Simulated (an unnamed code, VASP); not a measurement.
# MoSe2 in two plane-wave programs, part 2 of 2

Aim: how closely do two programs agree when they are given the same cell, functional and k mesh? The structure shown is the start of the unnamed-code relaxation below; VASP solves that cell, so the two are compared at the walk's first step.

VASP 6.6.1 and the unnamed code.

So far. Step 4 (Comparison): The forces differ by 39 meV/Å r.m.s., which is 14.2 % of the r.m.s. force of 0.272 eV/Å (both taken over all components). Where the cell holds vacuum, a pressure given here is an average over it and none of the material.

## (7) VASP: single point, PBEsol, start cell

Level of this step: PBEsol, no spin polarisation; plane waves and PAW (Se, Mo_sv) (VASP).

The same cell, functional, mesh and smearing now go to VASP, with its own data sets.

File INCAR:

```
SYSTEM = MoSe2
PREC = Accurate
ENCUT = 400
EDIFF = 1E-06
NELM = 120
ISMEAR = -1
SIGMA = 0.02
LREAL = .FALSE.
ALGO = Normal
GGA = PS
NBANDS = 19
LASPH = .TRUE.
LORBIT = 11
LWAVE = .FALSE.
LCHARG = .FALSE.
ISIF = 2
GGA_COMPAT = .FALSE.
EFERMI = MIDGAP
KPAR = 2
```

File POSCAR:

```
MoSe2
1.0
    3.2880000000      0.0000000000      0.0000000000
   -1.6440000000      2.8474920000      0.0000000000
    0.0000000000      0.0000000000     19.2250000000
Se Mo
2 1
Direct
    0.6666666667      0.3333333333      0.5838751625
    0.6666666667      0.3333333333      0.4161248375
    0.3333333333      0.6666666667      0.5000000000
```

File KPOINTS:

```
Automatic mesh
0
Gamma
12 12 1
0 0 0
```

PAW data sets: Se and Mo_sv (PBE family, release 64).

Command:

```console
$ mpirun -np 2 vasp_std
```

Numbers of over 12 decimals in the logs are rounded to 6 here.

The log of the run:

```text
[banner, memory and clock lines left out]
running    2 mpi-ranks, on    1 nodes
[...]
|                                                                             |
|               ----> ADVICE to this user running VASP <----                  |
|                                                                             |
|     You enforced a specific xc type in the INCAR file but a different       |
|     [... a line on the potential file left out ...]
|     I HOPE YOU KNOW WHAT YOU ARE DOING!                                     |
|                                                                             |

 LDA part: xc-table for (Slater+PW92), standard interpolation
 POSCAR, INCAR and KPOINTS ok, starting setup
[...]
entering main loop
       N       E                     dE             d eps       ncg     rms          rms(c)
DAV:   1     0.118592090575E+03    0.11859E+03   -0.12291E+04  1018   0.882E+02
DAV:   2    -0.148183591601E+02   -0.13341E+03   -0.13104E+03   992   0.207E+02
DAV:   3    -0.225102006775E+02   -0.76918E+01   -0.76405E+01   939   0.449E+01
DAV:   4    -0.226029411747E+02   -0.92740E-01   -0.92621E-01   927   0.524E+00
[...]
DAV:  20    -0.215489628830E+02   -0.64750E-05   -0.27614E-07   719   0.153E-03    0.526E-04
DAV:  21    -0.215489642331E+02   -0.13501E-05   -0.52021E-08   565   0.748E-04    0.137E-04
DAV:  22    -0.215489646113E+02   -0.37815E-06   -0.13470E-08   523   0.331E-04
   1 F= -.21548965E+02 E0= -.21548965E+02  d E =-.788133E-17
```

From OUTCAR (step 7):

```text
  Total        0.4207861      0.4207862      2.5574781      0.0000000      0.0000000      0.0000000
  in kB        3.7455128      3.7455140     22.7646952      0.0000000      0.0000000      0.0000000
  external PRESSURE =      10.0852407 kB  Pullay stress =       0.0000000 kB

 POSITION                                       TOTAL-FORCE (eV/Angst)
 -----------------------------------------------------------------------------------
      1.64400      0.94916     11.22500         0.000000      0.000000      0.829449
      1.64400      0.94916      8.00000         0.000000      0.000000     -0.829449
     -0.00000      1.89833      9.61250        -0.000000     -0.000000      0.000000
 -----------------------------------------------------------------------------------
    total drift:                                0.000000      0.000007     -0.000000

  FREE ENERGIE OF THE ION-ELECTRON SYSTEM (eV)
  ---------------------------------------------------
  free  energy   TOTEN  =       -21.5489646113 eV

  energy  without entropy=      -21.5489646113  energy(sigma->0) =      -21.54896461

[... 2 parts as in an earlier step ...]

[... 1 further part left out ...]
[key lines of the parts left out:]
E-fermi :  -0.9359
```

## (8) Comparison

What differs besides the data sets and the points named for the pairs above, as far as they apply: the data sets hold 46 valence electrons in the unnamed code (on its default PAW (the set named soft_2) files) and 26 in VASP; the unnamed code makes its cores anew for this functional, VASP keeps those of its PBE data sets. Total energies have different zeros and are not compared.

Forces (eV/Å; atoms numbered as in POSCAR):

| atom | unnamed code x, y, z | VASP x, y, z |
| --- | --- | --- |
| Se1 | 0.000, 0.000, 0.774 | 0.000, 0.000, 0.829 |
| Se2 | 0.000, 0.000, -0.774 | 0.000, 0.000, -0.829 |
| Mo3 | 0.000, 0.000, 0.000 | 0.000, 0.000, 0.000 |

The forces differ by 26 meV/Å r.m.s., which is 6.6 % of the r.m.s. force of 0.391 eV/Å (both taken over all components). Where the cell holds vacuum, a pressure given here is an average over it and none of the material.

## (9) the unnamed code: relaxation, RPBE

The two programs are compared at the cell with which this relaxation starts, whose forces are those of its first step.

The structure compared here is the start of the unnamed-code relaxation; VASP solves that cell, so the two are compared at the walk's first step.

File input.yaml:

```yaml
crystal:
  lattice:
    - [3.288, 0.0, 0.0]
    - [-1.644, 2.847491528, 0.0]
    - [0.0, 0.0, 19.225]
  atoms:
    - { symbol: Se, position: [0.666666667, 0.333333333, 0.583875163] }
    - { symbol: Mo, position: [0.333333333, 0.666666667, 0.5] }
    - { symbol: Se, position: [0.666666667, 0.333333333, 0.416124837] }
kpoints:
  mp_grid: { grid: [12, 12, 1] }
scf:
  occupations: { method: fermi_dirac, width: 0.02 }
  n_extra_bands: 8
hamiltonian:
  xc: rpbe
  pseudopotentials: { kind: paw }
output:
  forces: true
  write_potential: true
  volumetric_format: []
relax:
  f_tol: 0.01
  max_steps: 40
  cell: { fix: [c, alpha, beta] }
```

Command:

```console
$ dft run input.yaml --threads 4 --pin off --max-ram 8192MiB --backend cpu --events-out ev --progress --plain --runs-dir out
```

The log of the run:

```text
[...]
Crystal: 3 atoms, lattice volume = 179.995 Å³
Basis set: ecut = 420 eV, 3557 PW (Γ), exchange–correlation on 48×48×270 points (8 copies of the dense FFT grid, shifted against one another)
Bands: 31, of which v1, the nominal top of the filled ones, is band 23 counted from 1 (22 counted from 0)
Symmetry: 12 space group operations
[...]
--- Relaxed structure (4 steps of the walk, 4 accepted, 1 SCFs on fresh bases) ---
[...]
cell:  # Å, volume = 186.7327 Å³
    - [3.348974, 0, 0]
    - [-1.674487, 2.900296, 0]
    - [0, 0, 19.225]
  atoms:
    - { symbol: Se, position: [0.666667, 0.333333, 0.586861] }
    - { symbol: Mo, position: [0.333333, 0.666667, 0.5] }
    - { symbol: Se, position: [0.666667, 0.333333, 0.413139] }
[key lines of the parts left out:]
SCF converged after 9 iterations
Free energy (F): -15915.308063 eV
Fermi energy:    1.087849 eV
P = ⅓ Tr σ = 0.0089 GPa (0.089 kbar)
```

Elapsed: 10 s, on 4 threads of Arm Neoverse V2, shared host; peak memory 0.51 GiB.

## (10) VASP: single point, RPBE, start cell

The same cell, functional, mesh and smearing now go to VASP, with its own data sets.

Changes to INCAR since step 7:

```diff
@@ -9,3 +9,3 @@
 ALGO = Normal
-GGA = PS
+GGA = RP
 NBANDS = 19
```

POSCAR is that of step 7.

KPOINTS is that of step 7.

Command:

```console
$ mpirun -np 2 vasp_std
```

The log of the run:

```text
[banner, memory and clock lines left out]
running    2 mpi-ranks, on    1 nodes
[...]
[... a notice as in an earlier step ...]

 LDA part: xc-table for (Slater+PW92), standard interpolation
 POSCAR, INCAR and KPOINTS ok, starting setup
[...]
entering main loop
       N       E                     dE             d eps       ncg     rms          rms(c)
DAV:   1     0.121086755686E+03    0.12109E+03   -0.12273E+04  1018   0.882E+02
DAV:   2    -0.117626027617E+02   -0.13285E+03   -0.13054E+03   989   0.207E+02
DAV:   3    -0.194290782563E+02   -0.76665E+01   -0.76165E+01   936   0.447E+01
DAV:   4    -0.195200010331E+02   -0.90923E-01   -0.90790E-01   927   0.518E+00
[...]
DAV:  20    -0.186398021628E+02   -0.48021E-05   -0.19860E-07   704   0.127E-03    0.600E-04
DAV:  21    -0.186398035859E+02   -0.14232E-05   -0.65749E-08   586   0.779E-04    0.164E-04
DAV:  22    -0.186398040165E+02   -0.43063E-06   -0.21512E-08   549   0.344E-04
   1 F= -.18639804E+02 E0= -.18639804E+02  d E =-.816980E-17
```

OUTCAR, selected parts (step 10):

```text
  Total        3.0916248      3.0916258      4.4591153      0.0000000      0.0000000      0.0000000
  in kB       27.5192562     27.5192653     39.6916010      0.0000000      0.0000000      0.0000000
  external PRESSURE =      31.5767075 kB  Pullay stress =       0.0000000 kB

 POSITION                                       TOTAL-FORCE (eV/Angst)
 -----------------------------------------------------------------------------------
      1.64400      0.94916     11.22500         0.000000      0.000000      1.422188
      1.64400      0.94916      8.00000         0.000000     -0.000000     -1.422188
     -0.00000      1.89833      9.61250        -0.000000     -0.000000      0.000000
 -----------------------------------------------------------------------------------
    total drift:                                0.000000      0.000007     -0.000000

  FREE ENERGIE OF THE ION-ELECTRON SYSTEM (eV)
  ---------------------------------------------------
  free  energy   TOTEN  =       -18.6398040165 eV

  energy  without entropy=      -18.6398040165  energy(sigma->0) =      -18.63980402

[... 2 parts as in an earlier step ...]

[... 1 further part left out ...]
[key lines of the parts left out:]
E-fermi :  -0.7514
```

## (11) Differences

What differs besides the data sets and the points named for the pairs above, as far as they apply: the data sets hold 46 valence electrons in the unnamed code (on its default PAW (the set named soft_2) files) and 26 in VASP. Total energies have different zeros and are not compared.

Forces (eV/Å; atoms numbered as in POSCAR):

```csv
atom,"unnamed code x, y, z","VASP x, y, z"
Se1,"0.000, 0.000, 1.382","0.000, 0.000, 1.422"
Se2,"0.000, 0.000, -1.382","0.000, 0.000, -1.422"
Mo3,"0.000, 0.000, 0.000","0.000, 0.000, 0.000"
```

The forces differ by 19 meV/Å r.m.s., which is 2.8 % of the r.m.s. force of 0.670 eV/Å (both taken over all components). Where the cell holds vacuum, a pressure given here is an average over it and none of the material.

## (12) Summary of results

* r.m.s. force difference (single point, LDA, start cell): 14 % of the r.m.s. force
* r.m.s. force difference (single point, PBEsol, start cell): 6.6 % of the r.m.s. force
* r.m.s. force difference (single point, RPBE, start cell): 2.8 % of the r.m.s. force

**Reading.** The r.m.s. force difference is 14 % of the r.m.s. force (single point, LDA, start cell), beyond the 3 % picked in this series as the mark of a large difference. The data sets hold unlike numbers of valence electrons (46 in the unnamed code and 26 in VASP), so part of the differences may come from the potentials. Single point, LDA, start cell, VASP with the data sets Se_sv_GW and Mo and a cutoff of 620 eV: r.m.s. force difference goes from 39 to 6.2 meV/Å. What causes the difference of the single point, PBEsol, start cell pair stays open here. 7 further pairs of this series are not shown here. How closely two codes agree says nothing of how well the functional describes the real material.

[Lines on the potential files, build, host, timing and source positions are cut from VASP's logs without a mark.]

[Logs are printed without paths, hosts, clocks, repeated set-up lines and the standing remarks that a program may print on its own settings, such as how far it seeks lower states.]

[Hosts, paths, dates, database ids (printed as entryN), source tags and the programs' standing remarks are cut or masked in the printed files.]

[VASP runs that did not converge can be left out without a line of their own.]
